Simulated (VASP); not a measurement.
# YPd (Cmcm) in VASP: single point with PBEsol

Aim: the single point of YPd with PBEsol.

Everything below comes from runs of VASP 6.6.1. Logs are shortened: lines on timing, memory, paths and dates and some standing lists are left out, and cuts for length are marked.

**1. The cell of the first run**

It takes space group Cmcm (No. 63, orthorhombic). The conventional cell has a = 3.658 Å, b = 10.397 Å, c = 4.536 Å, α = 90.00°, β = 90.00°, γ = 90.00°. Within 3.8 Å of Y (site symmetry m2m) lie 7 Pd at 2.88 to 2.96 Å and 8 Y at 3.65 to 3.73 Å. Within 3.8 Å of Pd (site symmetry m2m) lie 4 Pd at 2.87 to 3.66 Å and 7 Y at 2.88 to 2.96 Å.

**2. Single point, PBEsol**

The input, INCAR:

```
SYSTEM = YPd
  PREC = Accurate
  ENCUT = 500
  EDIFF = 1E-6
  ISMEAR = 0
  SIGMA = 0.1
  LREAL = .FALSE.
  LASPH = .TRUE.
  NELM = 120
  ALGO = Normal
  ISIF = 2
  LWAVE = .FALSE.
  LCHARG = .FALSE.
  GGA = PS
  NBANDS = 29
  GGA_COMPAT = .FALSE.
```

The input, KPOINTS:

```
regular mesh
0
G
  4 4 4
  0 0 0
```

The input, POSCAR:

```
YPd
1.0
    1.8289179881     -5.1984012964      0.0000000000
    1.8289179881      5.1984012964      0.0000000000
    0.0000000000      0.0000000000      4.5359764124
Y Pd
2 2
Direct
    0.8621925568      0.1378074432      0.7500000000
    0.1378074432      0.8621925568      0.2500000000
    0.5849668759      0.4150331241      0.7500000000
    0.4150331241      0.5849668759      0.2500000000
```

Potentials or basis: VASP PAW PBE potentials, release 64 (Y_sv, Pd).

Run with:

```
cat potpaw_PBE.64/Y_sv/POTCAR potpaw_PBE.64/Pd/POTCAR > POTCAR
mpirun -np 1 vasp_std > vasp.out
```

OUTCAR:

```text
SYSTEM = YPd
   PREC = Accurate
   ENCUT = 500
   EDIFF = 1E-6
   ISMEAR = 0
   LREAL = .FALSE.
   LASPH = .TRUE.
   NELM = 120
   ISIF = 2
   GGA = PS

 ion  position               nearest neighbor table
   1  0.862  0.138  0.750-   3 2.88   3 2.95   3 2.95   4 2.96   4 2.96   4 2.96   4 2.96   2 3.65
                             2 3.65   2 3.73   2 3.73   2 3.73   2 3.73
   2  0.138  0.862  0.250-   4 2.88   4 2.95   4 2.95   3 2.96   3 2.96   3 2.96   3 2.96   1 3.65
                             1 3.65   1 3.73   1 3.73   1 3.73   1 3.73
   3  0.585  0.415  0.750-   4 2.87   4 2.87   1 2.88   1 2.95   1 2.95   2 2.96   2 2.96   2 2.96
                             2 2.96
   4  0.415  0.585  0.250-   3 2.87   3 2.87   2 2.88   2 2.95   2 2.95   1 2.96   1 2.96   1 2.96
                             1 2.96

  LATTYP: Found a base centered orthorhombic cell.
 ALAT       =     3.6578359762
 B/A-ratio  =     2.8423370158
 C/A-ratio  =     1.2400710261

  Lattice vectors:

 A1 = (   1.8289179881,  -5.1984012964,   0.0000000000)
 A2 = (   1.8289179881,   5.1984012964,   0.0000000000)
 A3 = (   0.0000000000,   0.0000000000,   4.5359764124)

Analysis of symmetry for initial positions (statically):
=====================================================================
 Subroutine PRICEL returns:
 Original cell was already a primitive cell.

 Routine SETGRP: Setting up the symmetry group for a
 base centered orthorhombic supercell.

 Subroutine GETGRP returns: Found  8 space group operations
 (whereof  4 operations were pure point group operations)
 out of a pool of  8 trial point group operations.

The static configuration has the point symmetry C_2h.
 The point group associated with its full space group is D_2h.

Analysis of symmetry for dynamics (positions and initial velocities):
=====================================================================
 Subroutine PRICEL returns:
 Original cell was already a primitive cell.

 Routine SETGRP: Setting up the symmetry group for a
 base centered orthorhombic supercell.

 Subroutine GETGRP returns: Found  8 space group operations
 (whereof  4 operations were pure point group operations)
 out of a pool of  8 trial point group operations.

The dynamic configuration has the point symmetry C_2h.
 The point group associated with its full space group is D_2h.

 Subroutine INISYM returns: Found  8 space group operations
 (whereof  4 operations are pure point group operations),
 and found     1 'primitive' translations

----------------------------------------------------------------------------------------

                                     Primitive cell

  volume of cell :      86.2511

  direct lattice vectors                    reciprocal lattice vectors
     1.828917988 -5.198401296  0.000000000     0.273385687 -0.096183417  0.000000000
     1.828917988  5.198401296  0.000000000     0.273385687  0.096183417  0.000000000
     0.000000000  0.000000000  4.535976412     0.000000000  0.000000000  0.220459700

  length of vectors
     5.510745598  5.510745598  4.535976412     0.289811979  0.289811979  0.220459700

  position of ions in fractional coordinates (direct lattice)
     0.862192557  0.137807443  0.750000000
     0.137807443  0.862192557  0.250000000
     0.584966876  0.415033124  0.750000000
     0.415033124  0.584966876  0.250000000

  ion indices of the primitive-cell ions
   primitive index   ion index
                 1           1
                 2           2
                 3           3
                 4           4

----------------------------------------------------------------------------------------

 KPOINTS: regular mesh

Automatic generation of k-mesh.
 Grid dimensions read from file:
 generate k-points for:    4    4    4

 Generating k-lattice:

  Cartesian coordinates                     Fractional coordinates (reciprocal lattice)
     0.068346422 -0.024045854  0.000000000     0.250000000  0.000000000  0.000000000
     0.068346422  0.024045854  0.000000000     0.000000000  0.250000000  0.000000000
     0.000000000  0.000000000  0.055114925     0.000000000  0.000000000  0.250000000

  Length of vectors
     0.072452995  0.072452995  0.055114925

  Shift w.r.t. Gamma in fractional coordinates (k-lattice)
     0.000000000  0.000000000  0.000000000

 Subroutine IBZKPT returns following result:
 ===========================================

 Found     21 irreducible k-points:

 Following reciprocal coordinates:
            Coordinates               Weight
  0.000000  0.000000  0.000000      1.000000
  0.250000  0.000000  0.000000      4.000000
  0.500000  0.000000  0.000000      2.000000
  0.250000  0.250000  0.000000      2.000000
  0.500000  0.250000  0.000000      4.000000
 -0.250000  0.250000  0.000000      2.000000
[... 13 lines left out ...]
 -0.250000  0.250000  0.500000      2.000000
  0.500000  0.500000  0.500000      1.000000
   k-points           NKPTS =     21   k-points in BZ     NKDIM =     21   number of bands    NBANDS=     29
   number of dos      NEDOS =    301   number of ions     NIONS =      4
   total plane-waves  NPLWV =  57600
   dimension x,y,z NGX =    40 NGY =   40 NGZ =   36
   dimension x,y,z NGXF=    80 NGYF=   80 NGZF=   72
   ions per type =               2   2
   NGX,Y,Z   is equivalent  to a cutoff of  12.07, 12.07, 13.19 a.u.
   NGXF,Y,Z  is equivalent  to a cutoff of  24.13, 24.13, 26.39 a.u.
 SYSTEM =  YPd
   PREC   = accura    normal or accurate (medium, high low for compatibility)
   ISTART =      0    job   : 0-new  1-cont  2-samecut
   ICHARG =      2    charge: 1-file 2-atom 10-const
   ISPIN  =      1    spin polarized calculation?
   LNONCOLLINEAR =      F non collinear calculations
   LSORBIT =      F    spin-orbit coupling
   LASPH  =      T    aspherical Exc in radial PAW
   ENCUT  =  500.0 eV  36.75 Ry    6.06 a.u.  10.05 10.05  8.27*2*pi/ulx,y,z
   NELM   =    120;   NELMIN=  2; NELMDL= -5     # of ELM steps
   EDIFF  = 0.1E-05   stopping-criterion for ELM
   LREAL  =      F    real-space projection
   EDIFFG = 0.1E-04   stopping-criterion for IOM
   NSW    =      0    number of steps for IOM
   IBRION =     -1    ionic relax: 0-MD 1-quasi-New 2-CG
   NFREE  =      0    steps in history (QN), initial steepest desc. (CG)
   ISIF   =      2    stress and relaxation
   ISYM   =      2    0-nonsym 1-usesym 2-fastsym
   POTIM  = 0.5000    time-step for ionic-motion
   TEBEG  =    0.0;   TEEND  =   0.0 temperature during run
   PSTRESS=    0.0 pullay stress
   NELECT =      42.0000    total number of electrons
   NUPDOWN=      -1.0000    fix difference up-down
   EMIN   =  10.00;   EMAX   =-10.00  energy-range for DOS
   EFERMI =   0.00;   METHOD = LEGACY
   ISMEAR =     0;   SIGMA  =   0.10  broadening in eV -4-tet -1-fermi 0-gaus
   EFERMI_NEDOS =   21; number of points for ismear=-14 and -15
   IALGO  =     38    algorithm
   IMIX   =      4    mixing-type and parameters
     AMIX     =   0.40;   BMIX     =  1.00
     AMIX_MAG =   1.60;   BMIX_MAG =  1.00
  volume/ion in A,a.u.               =      21.56       145.51
  Fermi-wavevector in a.u.,A,eV,Ry     =   1.287962  2.433895 22.569965  1.658846
  Thomas-Fermi vector in A             =   2.419944
   LORBIT       =      0    0 simple, 1 ext, 2 COOP (PROOUT), +10 PAW based schemes
   GGA     = PS    functional components
   LHFCALC =     F    Hartree Fock is set to
   AEXX    =    0.0000 exact exchange contribution
   IVDW    =     0    specifies the selected vdW correction
   LEPSILON=     F    determine dielectric tensor
   LRPA    =     F    only Hartree local field effects (RPA)
 non-spin polarized calculation
 Gauss-broadening in eV      SIGMA  =   0.10
  energy-cutoff  :      500.00
  volume of cell :       86.25
 maximum number of plane-waves:      2210
   NGX = 21   NGY = 21   NGZ = 17

 number of electron      41.9999995 magnetization

 Free energy of the ion-electron system (eV)
  ---------------------------------------------------
  ext. energy  EPLUGINS =         0.00000000
  ---------------------------------------------------
  free energy    TOTEN  =       -29.19788041 eV

  energy without entropy =      -29.18688064  energy(sigma->0) =      -29.19238053

 E-fermi :   5.8720     XC(G=0): -11.2167

 val. band max:        5.8391884708   @ k =   0.2500   0.0000   0.0000
 cond. band min:       5.9399076660   @ k =   0.2500   0.2500   0.5000
 fundamental gap:      0.1007191951
 Fermi energy:         5.8720047819

 k-point     1 :       0.0000    0.0000    0.0000
  band No.  band energies     occupation
      1     -36.5007      2.00000
      2     -36.4555      2.00000
      3     -16.7026      2.00000
      4     -16.6048      2.00000
      5     -16.4252      2.00000
      6     -16.4039      2.00000
[... 21 lines left out ...]
     28      10.0136      0.00000
     29      10.6751      0.00000

 k-point     2 :       0.2500    0.0000    0.0000
  band No.  band energies     occupation
      1     -36.4858      2.00000
      2     -36.4519      2.00000
      3     -16.6766      2.00000
      4     -16.5745      2.00000
      5     -16.5741      2.00000
      6     -16.5085      2.00000
[... 21 lines left out ...]
     28       9.9101      0.00000
     29      10.2625      0.00000

 k-point     3 :       0.5000    0.0000    0.0000
  band No.  band energies     occupation
      1     -36.4680      2.00000
      2     -36.4511      2.00000
      3     -16.7165      2.00000
      4     -16.7042      2.00000
      5     -16.5622      2.00000
      6     -16.5298      2.00000
[... 21 lines left out ...]
     28      10.2588      0.00000
     29      11.0779      0.00000

 k-point     4 :       0.2500    0.2500    0.0000
  band No.  band energies     occupation
      1     -36.4680      2.00000
      2     -36.4511      2.00000
      3     -16.7396      2.00000
      4     -16.6759      2.00000
      5     -16.5655      2.00000
      6     -16.5298      2.00000
[... 501 lines left out ...]
     28       9.2754      0.00000
     29      10.1981      0.00000

 k-point    20 :      -0.2500    0.2500    0.5000
  band No.  band energies     occupation
      1     -36.4760      2.00000
      2     -36.4760      2.00000
      3     -16.6703      2.00000
      4     -16.6703      2.00000
      5     -16.4312      2.00000
      6     -16.4312      2.00000
[... 21 lines left out ...]
     28       8.9383      0.00000
     29      10.4477      0.00000

 k-point    21 :       0.5000    0.5000    0.5000
  band No.  band energies     occupation
      1     -36.4756      2.00000
      2     -36.4756      2.00000
      3     -16.7229      2.00000
      4     -16.7229      2.00000
      5     -16.4036      2.00000
      6     -16.4036      2.00000
[... 21 lines left out ...]
     28       8.9772      0.00000
     29      10.1521      0.00000

------------------------ aborting loop because EDIFF is reached ----------------------------------------

  FORCE on cell =-STRESS in cart. coord.  units (eV):
  Direction    XX          YY          ZZ          XY          YZ          ZX
  --------------------------------------------------------------------------------------
  -------------------------------------------------------------------------------------
  Total       -0.0882662      0.0098242      0.0054668      0.0000000      0.0000000      0.0000000
  in kB       -1.6396094      0.1824924      0.1015500      0.0000000      0.0000000      0.0000000
  external PRESSURE =      -0.4518557 kB  Pullay stress =       0.0000000 kB

 VOLUME and BASIS-vectors are now :
 -----------------------------------------------------------------------------
  energy-cutoff  :      500.00
  volume of cell :       86.25
      direct lattice vectors                 reciprocal lattice vectors
     1.828917988 -5.198401296  0.000000000     0.273385687 -0.096183417  0.000000000
     1.828917988  5.198401296  0.000000000     0.273385687  0.096183417  0.000000000
     0.000000000  0.000000000  4.535976412     0.000000000  0.000000000  0.220459700

 POSITION                                       TOTAL-FORCE (eV/Angst)
 -----------------------------------------------------------------------------------
      1.82892     -3.76564      3.40198         0.000000     -0.043018     -0.000000
      1.82892      3.76564      1.13399         0.000000      0.043018      0.000000
      1.82892     -0.88338      3.40198         0.000000     -0.022397      0.000000
      1.82892      0.88338      1.13399         0.000000      0.022397     -0.000000
 -----------------------------------------------------------------------------------
    total drift:                                0.000000     -0.000000      0.000000

  FREE ENERGIE OF THE ION-ELECTRON SYSTEM (eV)
  ---------------------------------------------------
  free  energy   TOTEN  =       -29.1978804072 eV

  energy  without entropy=      -29.1868806431  energy(sigma->0) =      -29.19238053
```

Wall time 56 s (1 thread of Intel Xeon (Emerald Rapids), shared host); peak memory 0.26 GiB.

What came out:

```yaml
Free_energy: -29.1979 eV
Pressure: 0.0 GPa
Largest_force: 0.043 eV/Å
Band_gap_on_the_k_mesh: zero (bands 21 and 22 overlap by 1.55 eV)
```

Forces in eV/Å, atoms in the order of the input:
```
Y    0.000 -0.043  0.000
Y    0.000  0.043  0.000
Pd   0.000 -0.022  0.000
Pd   0.000  0.022  0.000
```

Caveat: the k points lie up to 0.46 Å⁻¹ apart, too coarse for converged energies and pressures of a metal; the PAW data sets were made with another functional, which shifts forces and pressure a little.

The gap in the log of VASP goes by the Fermi energy; the results here count the filled bands.